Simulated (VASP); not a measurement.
# HfSc (P1) in VASP: single point with PBE

Aim: the single point of HfSc with PBE.

Program: VASP 6.6.1. These are calculated values, not measurements. Logs are shortened: lines on timing, memory, paths and dates and some standing lists are left out, and cuts for length are marked.

### 1 Starting point

The typed cell holds 2 atoms: a = 3.267 Å, b = 3.184 Å, c = 5.122 Å, α = 91.19°, β = 88.31°, γ = 120.14°.

The cell comes from a database or a generator and needn't be the stable form of this composition.

### 2 Single point, PBE

INCAR

```
SYSTEM = HfSc
PREC = Accurate
ENCUT = 520
EDIFF = 1E-7
ISMEAR = 1
SIGMA = 0.05
LREAL = .False.
LASPH = .True.
NELM = 100
ALGO = Fast
ISIF = 2
LWAVE = .False.
LCHARG = .True.
GGA = PE
LELF = .True.
LVHAR = .True.
NBANDS = 18
```

KPOINTS

```
Automatic mesh
0
Gamma
  6 6 4
  0 0 0
```

POSCAR

```
HfSc
1.0
    3.2664100000      0.0203800000      0.0480100000
   -1.6155500000      2.7434600000     -0.0331300000
    0.0756300000     -0.0166000000      5.1212800000
Hf Sc
1 1
Direct
    0.6804500000      0.3358500000      0.5488700000
    0.3435200000      0.6488300000      0.9811900000
```

Potentials or basis: VASP PAW PBE potentials, release 64 (Hf_pv, Sc_sv).

On the command line:

```sh
> cat potpaw_PBE.64/Hf_pv/POTCAR potpaw_PBE.64/Sc_sv/POTCAR > POTCAR
> mpirun -np 1 vasp_std > vasp.out
```

OUTCAR:

```text
SYSTEM = HfSc
   PREC = Accurate
   ENCUT = 520
   EDIFF = 1E-7
   ISMEAR = 1
   LREAL = .False.
   LASPH = .True.
   NELM = 100
   ISIF = 2
   GGA = PE

 ion  position               nearest neighbor table
   1  0.680  0.336  0.549-   2 2.82   2 2.92   2 2.93   2 3.42   2 3.46   2 3.47
   2  0.344  0.649  0.981-   1 2.82   1 2.92   1 2.93   1 3.42   1 3.46   1 3.47

  LATTYP: Found a triclinic cell.
 ALAT       =     3.2668263793
 B/A-ratio  =     0.9746373889
 C/A-ratio  =     1.5678412990
 COS(alpha) =     0.0206889963
 COS(beta)  =     0.0294385446
 COS(gamma) =     0.5021138422

  Lattice vectors:

 A1 = (  -3.2664100000,  -0.0203800000,  -0.0480100000)
 A2 = (  -1.6155500000,   2.7434600000,  -0.0331300000)
 A3 = (  -0.0756300000,   0.0166000000,  -5.1212800000)

Analysis of symmetry for initial positions (statically):
=====================================================================
 Subroutine PRICEL returns:
 Original cell was already a primitive cell.

 Routine SETGRP: Setting up the symmetry group for a
 triclinic supercell.

 Subroutine GETGRP returns: Found  1 space group operations
 (whereof  1 operations were pure point group operations)
 out of a pool of  2 trial point group operations.

The static configuration has the point symmetry C_1 .

Analysis of symmetry for dynamics (positions and initial velocities):
=====================================================================
 Subroutine PRICEL returns:
 Original cell was already a primitive cell.

 Routine SETGRP: Setting up the symmetry group for a
 triclinic supercell.

 Subroutine GETGRP returns: Found  1 space group operations
 (whereof  1 operations were pure point group operations)
 out of a pool of  2 trial point group operations.

The dynamic configuration has the point symmetry C_1 .

 Subroutine INISYM returns: Found  1 space group operations
 (whereof  1 operations are pure point group operations),
 and found     1 'primitive' translations

----------------------------------------------------------------------------------------

                                     Primitive cell

  volume of cell :      46.0512

  direct lattice vectors                    reciprocal lattice vectors
     3.266410000  0.020380000  0.048010000     0.305083544  0.179608138 -0.003923233
    -1.615550000  2.743460000 -0.033130000    -0.002283731  0.363173014  0.001210906
     0.075630000 -0.016600000  5.121280000    -0.002874813  0.000665641  0.195308296

  length of vectors
     3.266826379  3.183971132  5.121865314     0.354048647  0.363182213  0.195330587

  position of ions in fractional coordinates (direct lattice)
     0.680450000  0.335850000  0.548870000
     0.343520000  0.648830000  0.981190000

  ion indices of the primitive-cell ions
   primitive index   ion index
                 1           1
                 2           2

----------------------------------------------------------------------------------------

 KPOINTS: Automatic mesh

Automatic generation of k-mesh.
 Grid dimensions read from file:
 generate k-points for:    6    6    4

 Generating k-lattice:

  Cartesian coordinates                     Fractional coordinates (reciprocal lattice)
     0.050847257  0.029934690 -0.000653872     0.166666667  0.000000000 -0.000000000
    -0.000380622  0.060528836  0.000201818     0.000000000  0.166666667 -0.000000000
    -0.000718703  0.000166410  0.048827074     0.000000000  0.000000000  0.250000000

  Length of vectors
     0.059008108  0.060530369  0.048832647

  Shift w.r.t. Gamma in fractional coordinates (k-lattice)
     0.000000000  0.000000000  0.000000000

 Subroutine IBZKPT returns following result:
 ===========================================

 Found     76 irreducible k-points:

 Following reciprocal coordinates:
            Coordinates               Weight
  0.000000  0.000000  0.000000      1.000000
  0.166667  0.000000  0.000000      2.000000
  0.333333  0.000000  0.000000      2.000000
  0.500000  0.000000  0.000000      1.000000
 -0.000000  0.166667 -0.000000      2.000000
  0.166667  0.166667  0.000000      2.000000
[... 16 lines left out ...]
  0.333333 -0.000000  0.250000      2.000000
  0.500000  0.000000  0.250000      2.000000
 [... further k-points ...]
   k-points           NKPTS =     76   k-points in BZ     NKDIM =     76   number of bands    NBANDS=     18
   number of dos      NEDOS =    301   number of ions     NIONS =      2
   total plane-waves  NPLWV =  23040
   dimension x,y,z NGX =    24 NGY =   24 NGZ =   40
   dimension x,y,z NGXF=    48 NGYF=   48 NGZF=   80
   ions per type =               1   1
   NGX,Y,Z   is equivalent  to a cutoff of  12.21, 12.53, 12.98 a.u.
   NGXF,Y,Z  is equivalent  to a cutoff of  24.43, 25.06, 25.97 a.u.
 SYSTEM =  HfSc
   PREC   = accura    normal or accurate (medium, high low for compatibility)
   ISTART =      0    job   : 0-new  1-cont  2-samecut
   ICHARG =      2    charge: 1-file 2-atom 10-const
   ISPIN  =      1    spin polarized calculation?
   LNONCOLLINEAR =      F non collinear calculations
   LSORBIT =      F    spin-orbit coupling
   LASPH  =      T    aspherical Exc in radial PAW
   ENCUT  =  520.0 eV  38.22 Ry    6.18 a.u.   6.07  5.92  9.52*2*pi/ulx,y,z
   NELM   =    100;   NELMIN=  2; NELMDL= -5     # of ELM steps
   EDIFF  = 0.1E-06   stopping-criterion for ELM
   LREAL  =      F    real-space projection
   EDIFFG = 0.1E-05   stopping-criterion for IOM
   NSW    =      0    number of steps for IOM
   IBRION =     -1    ionic relax: 0-MD 1-quasi-New 2-CG
   NFREE  =      0    steps in history (QN), initial steepest desc. (CG)
   ISIF   =      2    stress and relaxation
   ISYM   =      2    0-nonsym 1-usesym 2-fastsym
   POTIM  = 0.5000    time-step for ionic-motion
   TEBEG  =    0.0;   TEEND  =   0.0 temperature during run
   PSTRESS=    0.0 pullay stress
   NELECT =      21.0000    total number of electrons
   NUPDOWN=      -1.0000    fix difference up-down
   EMIN   =  10.00;   EMAX   =-10.00  energy-range for DOS
   EFERMI =   0.00;   METHOD = LEGACY
   ISMEAR =     1;   SIGMA  =   0.05  broadening in eV -4-tet -1-fermi 0-gaus
   EFERMI_NEDOS =   21; number of points for ismear=-14 and -15
   IALGO  =     68    algorithm
   IMIX   =      4    mixing-type and parameters
     AMIX     =   0.40;   BMIX     =  1.00
     AMIX_MAG =   1.60;   BMIX_MAG =  1.00
  volume/ion in A,a.u.               =      23.03       155.38
  Fermi-wavevector in a.u.,A,eV,Ry     =   1.260088  2.381221 21.603620  1.587821
  Thomas-Fermi vector in A             =   2.393615
   LORBIT       =      0    0 simple, 1 ext, 2 COOP (PROOUT), +10 PAW based schemes
   GGA     = PE    functional components
   LHFCALC =     F    Hartree Fock is set to
   AEXX    =    0.0000 exact exchange contribution
   IVDW    =     0    specifies the selected vdW correction
   LEPSILON=     F    determine dielectric tensor
   LRPA    =     F    only Hartree local field effects (RPA)
 non-spin polarized calculation
 RMM-DIIS sequential band-by-band and
 Methfessel and Paxton  Order N= 1 SIGMA  =   0.05
  energy-cutoff  :      520.00
  volume of cell :       46.05
 maximum number of plane-waves:      1255
   NGX = 13   NGY = 11   NGZ = 19

 number of electron      21.0000001 magnetization

 Free energy of the ion-electron system (eV)
  ---------------------------------------------------
  ext. energy  EPLUGINS =         0.00000000
  ---------------------------------------------------
  free energy    TOTEN  =       -15.87072941 eV

  energy without entropy =      -15.87022830  energy(sigma->0) =      -15.87056237

 E-fermi :   4.1758     XC(G=0): -10.6114

 val. band max:        4.1753257678   @ k =  -0.3333   0.1667   0.5000
 cond. band min:       4.1785442356   @ k =  -0.1667  -0.3333   0.2500
 fundamental gap:      0.0032184678
 Fermi energy:         4.1758492665

 k-point     1 :       0.0000    0.0000    0.0000
  band No.  band energies     occupation
      1     -44.7604      2.00000
      2     -26.2792      2.00000
      3     -25.8896      2.00000
      4     -25.8586      2.00000
      5     -23.3700      2.00000
      6     -23.2505      2.00000
[... 10 lines left out ...]
     17       7.5347      0.00000
     18       9.2981      0.00000

 k-point     2 :       0.1667    0.0000    0.0000
  band No.  band energies     occupation
      1     -44.7493      2.00000
      2     -26.2554      2.00000
      3     -26.0177      2.00000
      4     -25.8876      2.00000
      5     -23.3689      2.00000
      6     -23.3334      2.00000
[... 10 lines left out ...]
     17       7.5220      0.00000
     18       9.5261      0.00000

 k-point     3 :       0.3333    0.0000    0.0000
  band No.  band energies     occupation
      1     -44.7269      2.00000
      2     -26.2694      2.00000
      3     -26.2053      2.00000
      4     -25.9431      2.00000
      5     -23.5003      2.00000
      6     -23.3630      2.00000
[... 10 lines left out ...]
     17       8.8715      0.00000
     18       9.7563      0.00000

 k-point     4 :       0.5000    0.0000    0.0000
  band No.  band energies     occupation
      1     -44.7157      2.00000
      2     -26.3891      2.00000
      3     -26.1825      2.00000
      4     -25.9705      2.00000
      5     -23.5802      2.00000
      6     -23.3622      2.00000
[... 375 lines left out ...]
      4     -25.8871      2.00000
      5     -23.3820      2.00000
      6     -23.3314      2.00000
[... 10 lines left out ...]
     17       7.7729      0.00000
     18       9.6140      0.00000

 k-point    23 :       0.3333   -0.0000    0.2500
  band No.  band energies     occupation
      1     -44.7269      2.00000
      2     -26.2731      2.00000
      3     -26.2059      2.00000
      4     -25.9424      2.00000
      5     -23.4950      2.00000
      6     -23.3627      2.00000
[... 10 lines left out ...]
     17       8.6381      0.00000
     18       9.5694      0.00000

 k-point    24 :       0.5000    0.0000    0.2500
  band No.  band energies     occupation
      1     -44.7156      2.00000
      2     -26.3931      2.00000
      3     -26.1862      2.00000
      4     -25.9698      2.00000
      5     -23.5733      2.00000
      6     -23.3579      2.00000
[... 10 lines left out ...]
     17       9.0929      0.00000
     18      10.2846      0.00000

 [... further k-points ...]

------------------------ aborting loop because EDIFF is reached ----------------------------------------

  FORCE on cell =-STRESS in cart. coord.  units (eV):
  Direction    XX          YY          ZZ          XY          YZ          ZX
  --------------------------------------------------------------------------------------
  -------------------------------------------------------------------------------------
  Total        0.1449410      0.5042976      2.0370819     -0.4406966      0.0639017     -0.4921136
  in kB        5.0426685     17.5451119     70.8724932    -15.3323552      2.2232153    -17.1212147
  external PRESSURE =      31.1534245 kB  Pullay stress =       0.0000000 kB

 VOLUME and BASIS-vectors are now :
 -----------------------------------------------------------------------------
  energy-cutoff  :      520.00
  volume of cell :       46.05
      direct lattice vectors                 reciprocal lattice vectors
     3.266410000  0.020380000  0.048010000     0.305083544  0.179608138 -0.003923233
    -1.615550000  2.743460000 -0.033130000    -0.002283731  0.363173014  0.001210906
     0.075630000 -0.016600000  5.121280000    -0.002874813  0.000665641  0.195308296

 POSITION                                       TOTAL-FORCE (eV/Angst)
 -----------------------------------------------------------------------------------
      1.72156      0.92615      2.83246         0.218259     -0.098627     -1.762385
      0.14807      1.77075      5.01995        -0.218259      0.098627      1.762385
 -----------------------------------------------------------------------------------
    total drift:                               -0.000036     -0.000108      0.000264

  FREE ENERGIE OF THE ION-ELECTRON SYSTEM (eV)
  ---------------------------------------------------
  free  energy   TOTEN  =       -15.8707294111 eV

  energy  without entropy=      -15.8702283024  energy(sigma->0) =      -15.87056237
```

Wall time 40 s (1 thread of Intel Xeon 6975P-C (Granite Rapids), shared host); peak memory 0.2 GiB.

Results:

```
Free energy            : -15.8707 eV
Pressure               : 3.1 GPa
Largest force          : 1.779 eV/Å
Band gap on the k mesh : none (metal or under the smearing width)
```

Forces on the atoms (eV/Å):
```
Hf   0.218 -0.099 -1.762
Sc  -0.218  0.099  1.762
```

Caveat: the k mesh is coarse (spacing up to 0.38 Å⁻¹), so the values aren't converged; forces of over 1 eV/Å show positions far from the minimum, so gaps and moduli don't describe the material at rest. The run has no spin-orbit coupling, so splittings on Hf are missing.
